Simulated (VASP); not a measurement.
# GaP (R-3m) in VASP: optics panel with PBE

Aim: the optics panel of GaP with PBE.

Program: VASP 6.6.1. These are calculated values, not measurements. Logs are shortened: lines on timing, memory, paths and dates and some standing lists are left out, and cuts for length are marked.

### Step 1. The crystal as given

The structure is trigonal, space group R-3m (No. 166). Conventional cell: a = 3.886 Å, b = 3.886 Å, c = 19.292 Å, α = 90.00°, β = 90.00°, γ = 120.00°. Ga (site symmetry 3m) has 3 P at 2.40 Å and 1 Ga at 2.49 Å as nearest neighbours. Around P (site symmetry 3m) lie 1 P at 2.21 Å and 3 Ga at 2.40 Å.

Measurements of this composition are mostly on another form, of space group No. 216.

### Step 2. Optics panel, PBE

File POSCAR:

```
GaP
1.0
    1.9430151755      1.1218003346      6.4308101003
   -1.9430151755      1.1218003346      6.4308101003
    0.0000000000     -2.2436006692      6.4308101003
Ga P
2 2
Direct
    0.5646280000      0.5646280000      0.5646280000
    0.4353720000      0.4353720000      0.4353720000
    0.9426110000      0.9426110000      0.9426110000
    0.0573890000      0.0573890000      0.0573890000
```

File INCAR.step1:

```
SYSTEM = GaP
EDIFF = 1E-8
ENCUT = 330
ISMEAR = 0
KPAR = 4
LASPH = .TRUE.
LCHARG = .FALSE.
LEPSILON = .TRUE.
LWAVE = .FALSE.
PREC = Accurate
SIGMA = 0.02
```

File INCAR.step2:

```
SYSTEM = GaP
EDIFF = 1E-8
ENCUT = 330
ISMEAR = 0
KPAR = 4
LASPH = .TRUE.
LCHARG = .FALSE.
LWAVE = .TRUE.
NBANDS = 66
PREC = Accurate
SIGMA = 0.02
```

File INCAR.step3:

```
SYSTEM = GaP
ALGO = None
CSHIFT = 0.1
EDIFF = 1E-7
ENCUT = 330
ISMEAR = 0
ISTART = 1
KPAR = 4
LASPH = .TRUE.
LCHARG = .FALSE.
LOPTICS = .TRUE.
LWAVE = .FALSE.
NBANDS = 66
NEDOS = 2000
NELM = 1
PREC = Accurate
SIGMA = 0.02
```

File INCAR.step4:

```
SYSTEM = GaP
ALGO = None
CSHIFT = 0.1
EDIFF = 1E-7
ENCUT = 330
ISMEAR = 0
ISTART = 1
KPAR = 4
LASPH = .TRUE.
LCHARG = .FALSE.
LNABLA = .TRUE.
LOPTICS = .TRUE.
LWAVE = .FALSE.
NBANDS = 66
NEDOS = 2000
NELM = 1
PREC = Accurate
SIGMA = 0.02
```

File INCAR.step5:

```
SYSTEM = GaP
ALGO = None
CSHIFT = 0.1
EDIFF = 1E-7
ENCUT = 330
IPEAD = 1
ISMEAR = 0
ISTART = 1
KPAR = 4
LASPH = .TRUE.
LCHARG = .FALSE.
LOPTICS = .TRUE.
LPEAD = .TRUE.
LWAVE = .FALSE.
NBANDS = 66
NEDOS = 2000
NELM = 1
PREC = Accurate
SIGMA = 0.02
```

File INCAR.step6:

```
SYSTEM = GaP
ALGO = None
CSHIFT = 0.1
EDIFF = 1E-7
ENCUT = 330
IPEAD = 2
ISMEAR = 0
ISTART = 1
KPAR = 4
LASPH = .TRUE.
LCHARG = .FALSE.
LOPTICS = .TRUE.
LPEAD = .TRUE.
LWAVE = .FALSE.
NBANDS = 66
NEDOS = 2000
NELM = 1
PREC = Accurate
SIGMA = 0.02
```

File INCAR.step7:

```
SYSTEM = GaP
ALGO = None
CSHIFT = 0.1
EDIFF = 1E-7
ENCUT = 330
IPEAD = 4
ISMEAR = 0
ISTART = 1
KPAR = 4
LASPH = .TRUE.
LCHARG = .FALSE.
LOPTICS = .TRUE.
LPEAD = .TRUE.
LWAVE = .FALSE.
NBANDS = 66
NEDOS = 2000
NELM = 1
PREC = Accurate
SIGMA = 0.02
```

File INCAR.step8:

```
SYSTEM = GaP
ALGO = None
CSHIFT = 0.3
EDIFF = 1E-7
ENCUT = 330
ISMEAR = 0
ISTART = 1
KPAR = 4
LASPH = .TRUE.
LCHARG = .FALSE.
LOPTICS = .TRUE.
LWAVE = .FALSE.
NBANDS = 66
NEDOS = 2000
NELM = 1
PREC = Accurate
SIGMA = 0.02
```

File INCAR.step9:

```
SYSTEM = GaP
ALGO = None
CSHIFT = 0.01
EDIFF = 1E-7
ENCUT = 330
ISMEAR = 0
ISTART = 1
KPAR = 4
LASPH = .TRUE.
LCHARG = .FALSE.
LOPTICS = .TRUE.
LWAVE = .FALSE.
NBANDS = 66
NEDOS = 2000
NELM = 1
PREC = Accurate
SIGMA = 0.02
```

File INCAR.step10:

```
SYSTEM = GaP
ALGO = None
CSHIFT = 0.5
EDIFF = 1E-7
ENCUT = 330
ISMEAR = 0
ISTART = 1
KPAR = 4
LASPH = .TRUE.
LCHARG = .FALSE.
LOPTICS = .TRUE.
LWAVE = .FALSE.
NBANDS = 66
NEDOS = 2000
NELM = 1
PREC = Accurate
SIGMA = 0.02
```

File INCAR.step11:

```
SYSTEM = GaP
ALGO = None
CSHIFT = 0.1
EDIFF = 1E-7
ENCUT = 330
ISMEAR = -5
ISTART = 1
KPAR = 4
LASPH = .TRUE.
LCHARG = .FALSE.
LOPTICS = .TRUE.
LWAVE = .FALSE.
NBANDS = 66
NEDOS = 2000
NELM = 1
PREC = Accurate
SIGMA = 0.02
```

File INCAR.step12:

```
SYSTEM = GaP
ALGO = None
CSHIFT = 0.1
EDIFF = 1E-7
ENCUT = 330
ISMEAR = 0
ISTART = 1
KPAR = 4
LASPH = .TRUE.
LCHARG = .FALSE.
LOPTICS = .TRUE.
LWAVE = .FALSE.
NBANDS = 66
NEDOS = 2000
NELM = 1
PREC = Accurate
SIGMA = 0.2
```

File INCAR.step13:

```
SYSTEM = GaP
ALGO = None
CSHIFT = 0.1
EDIFF = 1E-7
ENCUT = 330
ISMEAR = 0
ISTART = 1
KPAR = 4
LASPH = .TRUE.
LCHARG = .FALSE.
LOPTICS = .TRUE.
LWAVE = .FALSE.
NBANDS = 66
NEDOS = 2000
NELM = 1
OMEGAMAX = 12
PREC = Accurate
SIGMA = 0.02
```

File INCAR.step14:

```
SYSTEM = GaP
ALGO = None
CSHIFT = 0.1
EDIFF = 1E-7
ENCUT = 330
ISMEAR = 0
ISTART = 1
KPAR = 4
LASPH = .TRUE.
LCHARG = .FALSE.
LOPTICS = .TRUE.
LWAVE = .FALSE.
NBANDS = 66
NEDOS = 2000
NELM = 1
OMEGAMAX = 60
PREC = Accurate
SIGMA = 0.02
```

File KPOINTS:

```
k-points
0
Gamma
  6 6 6
```

Potentials or basis: VASP PAW PBE potentials, release 64 (Ga_d, P).

The run is started by

```bash
$ cat potpaw_PBE.64/Ga_d/POTCAR potpaw_PBE.64/P/POTCAR > POTCAR
$ cp INCAR.step1 INCAR
$ mpirun -np 4 vasp_std > vasp.out
$ rm WAVECAR CHG
$ cp INCAR.step2 INCAR
$ mpirun -np 4 vasp_std > vasp.out
$ cp INCAR.step3 INCAR
$ mpirun -np 4 vasp_std > vasp.out
$ cp INCAR.step4 INCAR
$ mpirun -np 4 vasp_std > vasp.out
$ cp INCAR.step5 INCAR
$ mpirun -np 4 vasp_std > vasp.out
$ cp INCAR.step6 INCAR
$ mpirun -np 4 vasp_std > vasp.out
$ cp INCAR.step7 INCAR
$ mpirun -np 4 vasp_std > vasp.out
$ cp INCAR.step8 INCAR
$ mpirun -np 4 vasp_std > vasp.out
$ cp INCAR.step9 INCAR
$ mpirun -np 4 vasp_std > vasp.out
$ cp INCAR.step10 INCAR
$ mpirun -np 4 vasp_std > vasp.out
$ cp INCAR.step11 INCAR
$ mpirun -np 4 vasp_std > vasp.out
$ cp INCAR.step12 INCAR
$ mpirun -np 4 vasp_std > vasp.out
$ cp INCAR.step13 INCAR
$ mpirun -np 4 vasp_std > vasp.out
$ cp INCAR.step14 INCAR
$ mpirun -np 4 vasp_std > vasp.out
```

OUTCAR:

```text
SYSTEM = GaP

   CSHIFT = 0.1
   EDIFF = 1E-7
   ENCUT = 330
   ISMEAR = 0
   ISTART = 1
   LASPH = .TRUE.
   NELM = 1

   OMEGAMAX = 60
   PREC = Accurate

 ion  position               nearest neighbor table
   1  0.565  0.565  0.565-   3 2.40   3 2.40   3 2.40   2 2.49
   2  0.435  0.435  0.435-   4 2.40   4 2.40   4 2.40   1 2.49
   3  0.943  0.943  0.943-   4 2.21   1 2.40   1 2.40   1 2.40
   4  0.057  0.057  0.057-   3 2.21   2 2.40   2 2.40   2 2.40

  LATTYP: Found a trigonal (rhomboedric) cell.
 ALAT       =     6.8109516596
 COS(alpha) =     0.8372328403

  Lattice vectors:

 A1 = (   1.9430151755,   1.1218003346,   6.4308101003)
 A2 = (  -1.9430151755,   1.1218003346,   6.4308101003)
 A3 = (   0.0000000000,  -2.2436006692,   6.4308101003)

Analysis of symmetry for initial positions (statically):
=====================================================================
 Subroutine PRICEL returns:
 Original cell was already a primitive cell.

 Routine SETGRP: Setting up the symmetry group for a
 trigonal (rhombohedral) supercell.

 Subroutine GETGRP returns: Found 12 space group operations
 (whereof 12 operations were pure point group operations)
 out of a pool of 12 trial point group operations.

The static configuration has the point symmetry D_3d.

Analysis of symmetry for dynamics (positions and initial velocities):
=====================================================================
 Subroutine PRICEL returns:
 Original cell was already a primitive cell.

 Routine SETGRP: Setting up the symmetry group for a
 trigonal (rhombohedral) supercell.

 Subroutine GETGRP returns: Found 12 space group operations
 (whereof 12 operations were pure point group operations)
 out of a pool of 12 trial point group operations.

The dynamic configuration has the point symmetry D_3d.

 Subroutine INISYM returns: Found 12 space group operations
 (whereof 12 operations are pure point group operations),
 and found     1 'primitive' translations

----------------------------------------------------------------------------------------

                                     Primitive cell

  volume of cell :      84.1025

  direct lattice vectors                    reciprocal lattice vectors
     1.943015176  1.121800335  6.430810100     0.257332010  0.148570705  0.051833801
    -1.943015176  1.121800335  6.430810100    -0.257332010  0.148570705  0.051833801
     0.000000000 -2.243600669  6.430810100     0.000000000 -0.297141410  0.051833801

  length of vectors
     6.810951660  6.810951660  6.810951660     0.301628514  0.301628514  0.301628514

  position of ions in fractional coordinates (direct lattice)
     0.564628000  0.564628000  0.564628000
     0.435372000  0.435372000  0.435372000
     0.942611000  0.942611000  0.942611000
     0.057389000  0.057389000  0.057389000

  ion indices of the primitive-cell ions
   primitive index   ion index
                 1           1
                 2           2
                 3           3
                 4           4

----------------------------------------------------------------------------------------

 KPOINTS: k-points

Automatic generation of k-mesh.
[... 98 lines left out ...]
   LRPA    =     F    only Hartree local field effects (RPA)

   CSHIFT  =0.1000    complex shift for real part using Kramers Kronig

   OMEGAMAX=  60.0    maximum frequency
 non-spin polarized calculation
 Gauss-broadening in eV      SIGMA  =   0.02
  energy-cutoff  :      330.00
  volume of cell :       84.10
 maximum number of plane-waves:      1160
   NGX = 21   NGY = 21   NGZ = 21

 number of electron      36.0000033 magnetization

 Free energy of the ion-electron system (eV)
  ---------------------------------------------------
  ext. energy  EPLUGINS =         0.00000000
  ---------------------------------------------------
  free energy    TOTEN  =       -17.72319930 eV

  energy without entropy =      -17.72319930  energy(sigma->0) =      -17.72319930

 E-fermi :   4.7162     XC(G=0):  -9.6651

 val. band max:        4.6194018925   @ k =   0.0000   0.0000   0.0000
 cond. band min:       5.4550459695   @ k =   0.5000   0.5000   0.0000
 fundamental gap:      0.8356440769
 Fermi energy:         4.7162477830

 k-point     1 :       0.0000    0.0000    0.0000
  band No.  band energies     occupation
      1     -10.1284      2.00000
      2     -10.0021      2.00000
      3     -10.0021      2.00000
      4      -9.9877      2.00000
      5      -9.9877      2.00000
      6      -9.9365      2.00000
[... 781 lines left out ...]
     29      15.4071      0.00000
     30      15.6426      0.00000

 [... further k-points ...]

 [bands above 30 left out]

------------------------ aborting loop because EDIFF is reached ----------------------------------------

  FORCE on cell =-STRESS in cart. coord.  units (eV):
  Direction    XX          YY          ZZ          XY          YZ          ZX
  --------------------------------------------------------------------------------------
  -------------------------------------------------------------------------------------
  Total       -0.0334162     -0.0334162     -0.0148847      0.0000000     -0.0000000     -0.0000000
  in kB       -0.6365881     -0.6365881     -0.2835584      0.0000000     -0.0000000     -0.0000000
  external PRESSURE =      -0.5189115 kB  Pullay stress =       0.0000000 kB

 VOLUME and BASIS-vectors are now :
 -----------------------------------------------------------------------------
  energy-cutoff  :      330.00
  volume of cell :       84.10
      direct lattice vectors                 reciprocal lattice vectors
     1.943015176  1.121800335  6.430810100     0.257332010  0.148570705  0.051833801
    -1.943015176  1.121800335  6.430810100    -0.257332010  0.148570705  0.051833801
     0.000000000 -2.243600669  6.430810100     0.000000000 -0.297141410  0.051833801

 POSITION                                       TOTAL-FORCE (eV/Angst)
 -----------------------------------------------------------------------------------
      0.00000      0.00000     10.89305         0.000000      0.000000     -0.051078
      0.00000      0.00000      8.39938         0.000000     -0.000000      0.051078
      0.00000      0.00000     18.18526         0.000000      0.000000     -0.021575
      0.00000      0.00000      1.10717         0.000000     -0.000000      0.021575
 -----------------------------------------------------------------------------------
    total drift:                                0.000000     -0.000000      0.000000

  FREE ENERGIE OF THE ION-ELECTRON SYSTEM (eV)
  ---------------------------------------------------
  free  energy   TOTEN  =       -17.7231992970 eV

  energy  without entropy=      -17.7231992970  energy(sigma->0) =      -17.72319930

 electrical conductivity sigma (Mega S m-1) (frequency dependency in vasprun.xml)
  --------------------------------------------------------------------------------------
       0.000       0.000       0.000
       0.000       0.000      -0.000
       0.000      -0.000       0.000

  frequency dependent IMAGINARY DIELECTRIC FUNCTION (independent particle, no local field effects) density-density
     E(ev)      X         Y         Z        XY        YZ        ZX
  --------------------------------------------------------------------------------------------------------------
     0.00000     0.00000     0.00000     0.00000     0.00000     0.00000     0.00000
     0.60030     0.24135     0.24135     0.24410    -0.00000    -0.00000     0.00000
     1.20060     2.20851     2.20851     1.21346    -0.00000    -0.00000     0.00000
     1.80090     2.17196     2.17196     8.21139    -0.00000    -0.00000     0.00000
     2.40120    18.95548    18.95548    17.00166    -0.00000    -0.00000     0.00000
     3.00150    19.85407    19.85407    30.89701    -0.00000     0.00000     0.00000
[... 92 lines left out ...]
    58.82941     0.00038     0.00038     0.00038    -0.00000     0.00000     0.00000
    59.42971     0.00037     0.00037     0.00036    -0.00000     0.00000     0.00000

  frequency dependent      REAL DIELECTRIC FUNCTION (independent particle, no local field effects) density-density
     E(ev)        X           Y           Z          XY          YZ          ZX
  --------------------------------------------------------------------------------------------------------------
     0.00000    14.31612    14.31612    15.74383    -0.00000    -0.00000     0.00000
     0.60030    14.95762    14.95762    16.41649    -0.00000    -0.00000     0.00000
     1.20060    18.21242    18.21242    19.36728    -0.00000    -0.00000     0.00000
     1.80090    18.43699    18.43699    22.60248    -0.00000    -0.00000     0.00000
     2.40120    13.02165    13.02165    14.69318    -0.00000    -0.00000     0.00000
     3.00150     9.71239     9.71239    23.14566    -0.00000    -0.00000     0.00000
[... 92 lines left out ...]
    58.82941     0.90454     0.90454     0.90686     0.00000     0.00000    -0.00000
    59.42971     0.90680     0.90680     0.90907     0.00000     0.00000    -0.00000

  frequency dependent IMAGINARY DIELECTRIC FUNCTION (independent particle, no local field effects) current-current
     E(ev)      X         Y         Z        XY        YZ        ZX
  --------------------------------------------------------------------------------------------------------------
     0.00000    88.65549    88.65549    98.16491    -0.00000    -0.00000    -0.00000
     0.60030     4.88596     4.88596     5.37475    -0.00000     0.00000    -0.00000
     1.20060     5.06799     5.06799     4.26825    -0.00000     0.00000    -0.00000
     1.80090     4.10326     4.10326    10.58115    -0.00000    -0.00000    -0.00000
     2.40120    19.90950    19.90950    18.11829    -0.00000    -0.00000    -0.00000
     3.00150    20.41446    20.41446    32.34937    -0.00000    -0.00000     0.00000
[... 92 lines left out ...]
    58.82941     0.00006     0.00006     0.00006     0.00000    -0.00000    -0.00000
    59.42971     0.00005     0.00005     0.00005     0.00000    -0.00000    -0.00000

  frequency dependent      REAL DIELECTRIC FUNCTION (independent particle, no local field effects) current-current
     E(ev)        X           Y           Z          XY          YZ          ZX
  --------------------------------------------------------------------------------------------------------------
     0.00000    14.23833    14.23833    15.66056    -0.00000    -0.00000    -0.00000
     0.60030    14.86204    14.86204    16.31946    -0.00000     0.00000    -0.00000
     1.20060    17.82171    17.82171    19.14469    -0.00000     0.00000    -0.00000
     1.80090    18.18919    18.18919    21.66926    -0.00000    -0.00000    -0.00000
     2.40120    11.43318    11.43318    13.26908    -0.00000    -0.00000     0.00000
     3.00150     8.38877     8.38877    21.06381    -0.00000     0.00000     0.00000
[... 92 lines left out ...]
    58.82941     0.90458     0.90458     0.90690     0.00000    -0.00000     0.00000
    59.42971     0.90684     0.90684     0.90911     0.00000    -0.00000     0.00000
```

It took 8 min on 4 MPI ranks of Intel Xeon Platinum 8259CL at 2.50GHz (Skylake/Cascade Lake), shared host; peak memory 0.38 GiB.

What came out:

```yaml
Band_gap_on_the_k_mesh: 0.84 eV, indirect (least direct gap 1.14 eV)
```

Caveat: the cutoff is under 1.25 times the usual one of these potentials, so pressure, stress and relaxed cells hold a basis-set (Pulay) error. A k mesh can miss the band edges.
